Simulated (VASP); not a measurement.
# SrAg5 (P6/mmm) in VASP: notebook

SrAg5 is run at these levels: r2SCAN; tasks: single point.

All numbers are computed with VASP 6.6.1; they aren't measurements. Logs are shortened: lines on timing, memory, paths and dates and some standing lists are left out, and cuts for length are marked.

## 1. The cell of the first run

Symmetry: P6/mmm, No. 191, hexagonal system. The conventional cell has a = 5.675 Å, b = 5.675 Å, c = 4.619 Å, α = 90.00°, β = 90.00°, γ = 120.00°. Sr (site symmetry 6/mmm) has 18 Ag at 3.28 to 3.66 Å within 4.3 Å. Within 3.7 Å of Ag (site symmetry -6m2) lie 9 Ag at 2.83 to 3.28 Å and 3 Sr at 3.28 Å. Ag (site symmetry mmm) has 8 Ag at 2.83 to 2.84 Å and 4 Sr at 3.66 Å within 3.7 Å.

## 2. Single point, r2SCAN

Contents of POSCAR:

```
SrAg5
1.0
    5.6749981959      0.0000000000      0.0000000000
   -2.8374990979      4.9146926040      0.0000000000
    0.0000000000      0.0000000000      4.6190000000
Sr Ag
1 5
Direct
    0.0000000000      0.0000000000      0.0000000000
    0.3333333333      0.6666666667      0.0000000000
    0.6666666667      0.3333333333      0.0000000000
    0.5000000000      0.0000000000      0.5000000000
    0.5000000000      0.5000000000      0.5000000000
    0.0000000000      0.5000000000      0.5000000000
```

Contents of INCAR.step1:

```
  PREC = Accurate
  ENCUT = 520
  ISMEAR = 0
  SIGMA = 0.1
  LREAL = False
  LASPH = True
  NELM = 100
  NBANDS = 42
  GGA = PE
  ALGO = Normal
  EDIFF = 1E-4
  LWAVE = True
  LCHARG = False
```

Contents of INCAR.step2:

```
  PREC = Accurate
  ENCUT = 520
  EDIFF = 1E-6
  ISMEAR = 0
  SIGMA = 0.1
  LREAL = False
  LASPH = True
  NELM = 100
  ALGO = Normal
  ISIF = 2
  LWAVE = False
  LCHARG = True
  METAGGA = R2SCAN
  LMIXTAU = True
  LELF = True
  LVHAR = True
  NBANDS = 42
  ISTART = 1
```

Contents of KPOINTS:

```
regular mesh
0
Gamma
  6 6 4
```

Potentials or basis: VASP PAW PBE potentials, release 64 (Sr_sv, Ag).

Started as:

```bash
> cat potpaw_PBE.64/Sr_sv/POTCAR potpaw_PBE.64/Ag/POTCAR > POTCAR
> cp INCAR.step1 INCAR
> mpirun -np 1 vasp_std > vasp.out
> cp INCAR.step2 INCAR
> mpirun -np 1 vasp_std > vasp.out
```

OUTCAR:

```text
PREC = Accurate
   ENCUT = 520
   EDIFF = 1E-6
   ISMEAR = 0
   LREAL = False
   LASPH = True
   NELM = 100
   ISIF = 2
   METAGGA = R2SCAN
   ISTART = 1

 ion  position               nearest neighbor table
   1  0.000  0.000  0.000-   2 3.28   3 3.28   2 3.28   3 3.28   3 3.28   2 3.28   6 3.66   6 3.66
                             6 3.66   6 3.66   5 3.66   5 3.66   5 3.66   5 3.66   4 3.66   4 3.66
   2  0.333  0.667  0.000-   4 2.83   4 2.83   6 2.83   6 2.83   5 2.83   5 2.83   3 3.28   1 3.28
                             3 3.28   1 3.28   1 3.28   3 3.28
   3  0.667  0.333  0.000-   4 2.83   4 2.83   6 2.83   6 2.83   5 2.83   5 2.83   2 3.28   1 3.28
                             2 3.28   1 3.28   1 3.28   2 3.28
   4  0.500  0.000  0.500-   2 2.83   3 2.83   2 2.83   3 2.83   5 2.84   5 2.84   6 2.84   6 2.84
                             1 3.66   1 3.66   1 3.66   1 3.66
   5  0.500  0.500  0.500-   2 2.83   3 2.83   2 2.83   3 2.83   4 2.84   4 2.84   6 2.84   6 2.84
                             1 3.66   1 3.66   1 3.66   1 3.66
   6  0.000  0.500  0.500-   2 2.83   3 2.83   2 2.83   3 2.83   4 2.84   4 2.84   5 2.84   5 2.84
                             1 3.66   1 3.66   1 3.66   1 3.66

  LATTYP: Found a hexagonal cell.
 ALAT       =     5.6749981959
 C/A-ratio  =     0.8139209636

  Lattice vectors:

 A1 = (   5.6749981959,   0.0000000000,   0.0000000000)
 A2 = (  -2.8374990979,   4.9146926040,   0.0000000000)
 A3 = (   0.0000000000,   0.0000000000,   4.6190000000)

Analysis of symmetry for initial positions (statically):
=====================================================================
 Subroutine PRICEL returns:
 Original cell was already a primitive cell.

 Routine SETGRP: Setting up the symmetry group for a
 hexagonal supercell.

 Subroutine GETGRP returns: Found 24 space group operations
 (whereof 24 operations were pure point group operations)
 out of a pool of 24 trial point group operations.

The static configuration has the point symmetry D_6h.

Analysis of symmetry for dynamics (positions and initial velocities):
=====================================================================
 Subroutine PRICEL returns:
 Original cell was already a primitive cell.

 Routine SETGRP: Setting up the symmetry group for a
 hexagonal supercell.

 Subroutine GETGRP returns: Found 24 space group operations
 (whereof 24 operations were pure point group operations)
 out of a pool of 24 trial point group operations.

The dynamic configuration has the point symmetry D_6h.

 Subroutine INISYM returns: Found 24 space group operations
 (whereof 24 operations are pure point group operations),
 and found     1 'primitive' translations

[... 105 lines left out ...]
   ISYM   =      2    0-nonsym 1-usesym 2-fastsym
   POTIM  = 0.5000    time-step for ionic-motion
   TEBEG  =    0.0;   TEEND  =   0.0 temperature during run
   PSTRESS=    0.0 pullay stress
   NELECT =      65.0000    total number of electrons
   NUPDOWN=      -1.0000    fix difference up-down
   EMIN   =  10.00;   EMAX   =-10.00  energy-range for DOS
   EFERMI =   0.00;   METHOD = LEGACY
   ISMEAR =     0;   SIGMA  =   0.10  broadening in eV -4-tet -1-fermi 0-gaus
   EFERMI_NEDOS =   21; number of points for ismear=-14 and -15
   IALGO  =     38    algorithm
   IMIX   =      4    mixing-type and parameters
     AMIX     =   0.40;   BMIX     =  1.00
     AMIX_MAG =   1.60;   BMIX_MAG =  1.00
  volume/ion in A,a.u.               =      21.47       144.90
  Fermi-wavevector in a.u.,A,eV,Ry     =   1.303295  2.462870 23.110541  1.698577
  Thomas-Fermi vector in A             =   2.434306
   LORBIT       =      0    0 simple, 1 ext, 2 COOP (PROOUT), +10 PAW based schemes
   METAGGA = R2SCAN    functional components
   LHFCALC =     F    Hartree Fock is set to
   AEXX    =    0.0000 exact exchange contribution
   IVDW    =     0    specifies the selected vdW correction
   LEPSILON=     F    determine dielectric tensor
   LRPA    =     F    only Hartree local field effects (RPA)
 non-spin polarized calculation
 Gauss-broadening in eV      SIGMA  =   0.10
  energy-cutoff  :      520.00
  volume of cell :      128.83
 maximum number of plane-waves:      3498
   NGX = 21   NGY = 21   NGZ = 17

 number of electron      65.0000025 magnetization

 Free energy of the ion-electron system (eV)
  ---------------------------------------------------
  ext. energy  EPLUGINS =         0.00000000
  ---------------------------------------------------
  free energy    TOTEN  =      -123.03411483 eV

  energy without entropy =     -123.02764261  energy(sigma->0) =     -123.03087872

 E-fermi :   6.4178     XC(G=0): -11.4698

 val. band max:        6.4070278538   @ k =   0.3333   0.3333   0.5000
 cond. band min:       6.5537246868   @ k =   0.5000  -0.0000   0.2500
 fundamental gap:      0.1466968330
 Fermi energy:         6.4178327926

 k-point     1 :       0.0000    0.0000    0.0000
  band No.  band energies     occupation
      1     -31.0257      2.00000
      2     -12.4332      2.00000
      3     -12.4253      2.00000
      4     -12.4253      2.00000
      5      -1.1689      2.00000
      6      -0.1341      2.00000
[... 934 lines left out ...]
     41      13.1488      0.00000
     42      14.3188      0.00000

------------------------ aborting loop because EDIFF is reached ----------------------------------------

  FORCE on cell =-STRESS in cart. coord.  units (eV):
  Direction    XX          YY          ZZ          XY          YZ          ZX
  --------------------------------------------------------------------------------------
  -------------------------------------------------------------------------------------
  Total       -0.0301897     -0.0301897      1.0363049     -0.0000000     -0.0000000      0.0000000
  in kB       -0.3754567     -0.3754567     12.8880761     -0.0000000     -0.0000000      0.0000000
  external PRESSURE =       4.0457209 kB  Pullay stress =       0.0000000 kB

 VOLUME and BASIS-vectors are now :
 -----------------------------------------------------------------------------
  energy-cutoff  :      520.00
  volume of cell :      128.83
      direct lattice vectors                 reciprocal lattice vectors
     5.674998196  0.000000000  0.000000000     0.176211510  0.101735763  0.000000000
    -2.837499098  4.914692604  0.000000000     0.000000000  0.203471525  0.000000000
     0.000000000  0.000000000  4.619000000     0.000000000  0.000000000  0.216497077

 POSITION                                       TOTAL-FORCE (eV/Angst)
 -----------------------------------------------------------------------------------
      0.00000      0.00000      0.00000        -0.000000      0.000000      0.000000
     -0.00000      3.27646      0.00000        -0.000000      0.000000      0.000000
      2.83750      1.63823      0.00000         0.000000     -0.000000     -0.000000
      2.83750      0.00000      2.30950        -0.000000      0.000000      0.000000
      1.41875      2.45735      2.30950        -0.000000      0.000000      0.000000
     -1.41875      2.45735      2.30950        -0.000000      0.000000      0.000000
 -----------------------------------------------------------------------------------
    total drift:                               -0.000000      0.000000      0.000000

  FREE ENERGIE OF THE ION-ELECTRON SYSTEM (eV)
  ---------------------------------------------------
  free  energy   TOTEN  =      -123.0341148297 eV

  energy  without entropy=     -123.0276426087  energy(sigma->0) =     -123.03087872
```

OSZICAR.step1:

```text
N       E                     dE             d eps       ncg     rms          rms(c)
DAV:   1     0.440053228691E+03    0.44005E+03   -0.32476E+04  1764   0.149E+03
DAV:   2    -0.258743863555E+01   -0.44264E+03   -0.41942E+03  1810   0.345E+02
DAV:   3    -0.175411661784E+02   -0.14954E+02   -0.14709E+02  2268   0.628E+01
DAV:   4    -0.180139520660E+02   -0.47279E+00   -0.47131E+00  2488   0.733E+00
DAV:   5    -0.180188628800E+02   -0.49108E-02   -0.49101E-02  2138   0.735E-01    0.216E+01
DAV:   6    -0.164800065505E+02    0.15389E+01   -0.64153E+00  2030   0.167E+01    0.112E+01
DAV:   7    -0.164332700663E+02    0.46736E-01   -0.20321E-01  1926   0.272E+00    0.455E+00
DAV:   8    -0.164146597420E+02    0.18610E-01   -0.22216E-02  2032   0.119E+00    0.105E+00
DAV:   9    -0.164139406837E+02    0.71906E-03   -0.48797E-03  2304   0.508E-01    0.142E-01
DAV:  10    -0.164140257252E+02   -0.85041E-04   -0.24715E-04  1632   0.126E-01
   1 F= -.16414026E+02 E0= -.16410892E+02  d E =-.626743E-02
```

Run time: 3.6 min. Hardware: 1 thread of AMD EPYC 9R45 (Zen 5), shared host; peak memory 0.27 GiB.

Results:

```
Free energy            : -123.0341 eV
Pressure               : 0.4 GPa
Band gap on the k mesh : zero (an odd number of electrons rules out a gap without spin polarisation)
```

Levels at points of the mesh, in eV from the Fermi level:
```tsv
k point	band 30	band 31	band 32	band 33	band 34	band 35
(0.00, 0.00, 0.00)	-3.22	-0.36	0.48	0.48	0.69	1.53
(0.50, 0.00, 0.00)	-3.95	-3.26	-0.39	-0.16	1.63	2.54
(0.00, 0.00, 0.50)	-3.28	-3.22	0.30	0.30	0.37	1.00
(0.50, 0.00, 0.50)	-3.27	-2.22	-2.13	-1.55	1.23	1.24
```

Caveat: the PAW data sets were made with another functional, which shifts forces and pressure a little.

## 3. Single point, r2SCAN (19.01 Å³/atom)

This run uses another cell than the first one, of 19.01 Å³/atom.

POSCAR: that of step 2 with these lines changed.

```diff
@@ -2,5 +2,5 @@
 1.0
-    5.6749981959      0.0000000000      0.0000000000
-   -2.8374990979      4.9146926040      0.0000000000
-    0.0000000000      0.0000000000      4.6190000000
+    5.4073446309      0.0000000000      0.0000000000
+   -2.7036723155      4.6828978174      0.0000000000
+    0.0000000000      0.0000000000      4.5038496435
 Sr Ag
```

Contents of INCAR.step1:

```
  PREC = Accurate
  ENCUT = 520
  ISMEAR = 0
  SIGMA = 0.1
  LREAL = F
  LASPH = T
  NELM = 80
  NBANDS = 42
  GGA = PE
  ALGO = Normal
  EDIFF = 1E-4
  LWAVE = T
  LCHARG = F
```

Contents of INCAR.step2:

```
  PREC = Accurate
  ENCUT = 520
  EDIFF = 1E-6
  ISMEAR = 0
  SIGMA = 0.1
  LREAL = F
  LASPH = T
  NELM = 80
  ALGO = Normal
  ISIF = 2
  LWAVE = F
  LCHARG = F
  METAGGA = R2SCAN
  LMIXTAU = T
  NBANDS = 42
  ISTART = 1
```

Contents of KPOINTS:

```
regular mesh
0
Gamma
  6 6 8
```

Potentials or basis: VASP PAW PBE potentials, release 64 (Sr_sv, Ag).

Started as:

```bash
> cat potpaw_PBE.64/Sr_sv/POTCAR potpaw_PBE.64/Ag/POTCAR > POTCAR
> cp INCAR.step1 INCAR
> mpirun -np 1 vasp_std > vasp.out
> cp INCAR.step2 INCAR
> mpirun -np 1 vasp_std > vasp.out
```

Run time: 5.2 min. Hardware: 1 thread of AMD EPYC 9R45 (Zen 5), shared host; peak memory 0.3 GiB.

The run converged. Its results:

- Free energy: -122.4322 eV
- Pressure: 12.6 GPa
- Band gap on the k mesh: zero (an odd number of electrons rules out a gap without spin polarisation)

Levels at points of the mesh, in eV from the Fermi level:
```tsv
k point	band 30	band 31	band 32	band 33	band 34	band 35
(0.00, 0.00, 0.00)	-3.23	-0.30	0.30	0.54	0.54	1.63
(0.50, 0.00, 0.00)	-4.24	-3.44	-0.47	0.03	1.44	2.63
(0.00, 0.00, 0.50)	-3.39	-3.23	0.01	0.01	0.18	0.87
(0.50, 0.00, 0.50)	-3.37	-2.40	-2.39	-1.72	1.27	1.31
```

Caveat: the cell stands under pressure; the PAW data sets were made with another functional, which shifts forces and pressure a little.

## 4. Single point, r2SCAN (19.66 Å³/atom)

This run uses another cell than the first one, of 19.66 Å³/atom.

POSCAR: that of step 3 with these lines changed.

```diff
@@ -2,5 +2,5 @@
 1.0
-    5.4073446309      0.0000000000      0.0000000000
-   -2.7036723155      4.6828978174      0.0000000000
-    0.0000000000      0.0000000000      4.5038496435
+    5.4765180380      0.0000000000      0.0000000000
+   -2.7382590190      4.7428037452      0.0000000000
+    0.0000000000      0.0000000000      4.5404788636
 Sr Ag
```

Contents of INCAR.step1:

```
SYSTEM = SrAg5
ALGO     = Normal         ! electronic algorithm
EDIFF    = 1E-4           ! SCF threshold, eV
ENCUT    = 520            ! plane-wave cutoff, eV
GGA      = PE             ! functional
ISMEAR   = 0              ! smearing method
LASPH    = .True.         ! aspherical terms in the spheres
LCHARG   = .False.        ! write CHGCAR
LREAL    = .False.        ! projectors in reciprocal space
LWAVE    = .True.         ! write WAVECAR
NBANDS   = 42             ! bands
NELM     = 100            ! most SCF steps
PREC     = Accurate       ! precision mode
SIGMA    = 0.1            ! smearing width, eV
```

Contents of INCAR.step2:

```
SYSTEM = SrAg5
ALGO     = Normal         ! electronic algorithm
EDIFF    = 1E-6           ! SCF threshold, eV
ENCUT    = 520            ! plane-wave cutoff, eV
ISIF     = 2              ! what is computed and relaxed
ISMEAR   = 0              ! smearing method
ISTART   = 1            
LASPH    = .True.         ! aspherical terms in the spheres
LCHARG   = .True.         ! write CHGCAR
LELF     = .True.         ! ELF
LMIXTAU  = .True.       
LREAL    = .False.        ! projectors in reciprocal space
LVHAR    = .True.       
LWAVE    = .False.        ! write WAVECAR
METAGGA  = R2SCAN         ! meta-GGA
NBANDS   = 42             ! bands
NELM     = 100            ! most SCF steps
PREC     = Accurate       ! precision mode
SIGMA    = 0.1            ! smearing width, eV
```

Contents of KPOINTS:

```
k-points
0
Gamma
  6 6 8
  0 0 0
```

Started as:

```bash
> cat potpaw_PBE.64/Sr_sv/POTCAR potpaw_PBE.64/Ag/POTCAR > POTCAR
> cp INCAR.step1 INCAR
> mpirun -np 1 vasp_std > vasp.out
> cp INCAR.step2 INCAR
> mpirun -np 1 vasp_std > vasp.out
```

Wall time 5.5 min (1 thread of AMD EPYC 9R45 (Zen 5), shared host); peak memory 0.31 GiB.

It converged, with:

```
Free energy            : -122.6897 eV
Pressure               : 8.6 GPa
Band gap on the k mesh : zero (an odd number of electrons rules out a gap without spin polarisation)
```

Levels at points of the mesh, in eV from the Fermi level:
```csv
k point,band 28,band 29,band 30,band 31,band 32,band 33,band 34,band 35,band 36,band 37
"(0.00, 0.00, 0.00)",-3.41,-3.41,-3.22,-0.32,0.39,0.52,0.52,1.61,1.61,1.79
"(0.50, 0.00, 0.00)",-4.32,-4.22,-4.17,-3.40,-0.44,-0.03,1.48,2.61,3.16,4.22
"(0.00, 0.00, 0.50)",-3.88,-3.36,-3.36,-3.22,0.09,0.09,0.23,0.91,0.91,4.32
"(0.50, 0.00, 0.50)",-4.16,-3.57,-3.34,-2.36,-2.32,-1.68,1.26,1.31,1.33,3.39
```

Caveat: the cell stands under pressure; the PAW data sets were made with another functional, which shifts forces and pressure a little.

## 5. Single point, r2SCAN (20.30 Å³/atom)

This run uses another cell than the first one, of 20.30 Å³/atom.

POSCAR: that of step 4 with these lines changed.

```diff
@@ -2,5 +2,5 @@
 1.0
-    5.4765180380      0.0000000000      0.0000000000
-   -2.7382590190      4.7428037452      0.0000000000
-    0.0000000000      0.0000000000      4.5404788636
+    5.5439026716      0.0000000000      0.0000000000
+   -2.7719513358      4.8011605497      0.0000000000
+    0.0000000000      0.0000000000      4.5768425260
 Sr Ag
```

Contents of INCAR.step1:

```
PREC     = Accurate       # precision mode
ENCUT    = 520            # plane-wave cutoff, eV
ISMEAR   = 0              # smearing method
SIGMA    = 0.1            # smearing width, eV
LREAL    = F              # projectors in reciprocal space
LASPH    = T              # aspherical terms in the spheres
NELM     = 80             # most SCF steps
NBANDS   = 42             # bands
GGA      = PE             # functional
ALGO     = Normal         # electronic algorithm
EDIFF    = 1E-4           # SCF threshold, eV
LWAVE    = T              # write WAVECAR
LCHARG   = F              # write CHGCAR
```

Contents of INCAR.step2:

```
PREC     = Accurate       # precision mode
ENCUT    = 520            # plane-wave cutoff, eV
EDIFF    = 1E-6           # SCF threshold, eV
ISMEAR   = 0              # smearing method
SIGMA    = 0.1            # smearing width, eV
LREAL    = F              # projectors in reciprocal space
LASPH    = T              # aspherical terms in the spheres
NELM     = 80             # most SCF steps
ALGO     = Normal         # electronic algorithm
ISIF     = 2              # what is computed and relaxed
LWAVE    = F              # write WAVECAR
LCHARG   = F              # write CHGCAR
METAGGA  = R2SCAN         # meta-GGA
LMIXTAU  = T            
NBANDS   = 42             # bands
ISTART   = 1
```

Contents of KPOINTS:

```
regular mesh
0
Gamma
  6 6 8
```

Started as:

```bash
> cat potpaw_PBE.64/Sr_sv/POTCAR potpaw_PBE.64/Ag/POTCAR > POTCAR
> cp INCAR.step1 INCAR
> mpirun -np 1 vasp_std > vasp.out
> cp INCAR.step2 INCAR
> mpirun -np 1 vasp_std > vasp.out
```

Wall time 21 min (1 thread of Intel Xeon 8259CL, shared host); peak memory 0.35 GiB.

Results (log left out):

| Property | Result |
| --- | --- |
| Free energy | -122.8569 eV |
| Pressure | 5.2 GPa |
| Band gap on the k mesh | zero (an odd number of electrons rules out a gap without spin polarisation) |

Levels at points of the mesh, in eV from the Fermi level:
| k point | band 30 | band 31 | band 32 | band 33 | band 34 | band 35 |
| --- | --- | --- | --- | --- | --- | --- |
| (0.00, 0.00, 0.00) | -3.21 | -0.32 | 0.48 | 0.52 | 0.52 | 1.60 |
| (0.50, 0.00, 0.00) | -4.10 | -3.36 | -0.40 | -0.07 | 1.53 | 2.59 |
| (0.00, 0.00, 0.50) | -3.33 | -3.21 | 0.17 | 0.17 | 0.29 | 0.96 |
| (0.50, 0.00, 0.50) | -3.32 | -2.31 | -2.25 | -1.63 | 1.25 | 1.30 |

Caveat: the cell stands under pressure; the PAW data sets were made with another functional, which shifts forces and pressure a little.

## 6. The runs side by side

| cell | k mesh | gap on the mesh (eV) | pressure (GPa) |
| --- | --- | --- | --- |
| a = 5.675, b = 5.675, c = 4.619 Å, angles 90.0, 90.0, 120.0°, 6 atoms | 6 × 6 × 4 | none | 0.4 |
| a = 5.407, b = 5.407, c = 4.504 Å, angles 90.0, 90.0, 120.0°, 6 atoms | 6 × 6 × 8 | none | 12.6 |
| a = 5.477, b = 5.477, c = 4.540 Å, angles 90.0, 90.0, 120.0°, 6 atoms | 6 × 6 × 8 | none | 8.6 |
| a = 5.544, b = 5.544, c = 4.577 Å, angles 90.0, 90.0, 120.0°, 6 atoms | 6 × 6 × 8 | none | 5.2 |

Alike in all rows: task single point; level r2SCAN; potentials or basis VASP PAW PBE potentials, release 64 (Sr_sv, Ag); no spin polarisation; cutoff (eV) 520; smearing gaussian 0.1 eV.

Caveats: the PAW data sets were made with another functional, which shifts forces and pressure a little; the cell stands under pressure (at least some runs).

Total energies depend on the potentials used, so only differences within one code and one set of settings carry meaning.

The gap in the log of VASP goes by the Fermi energy; the results here count the filled bands.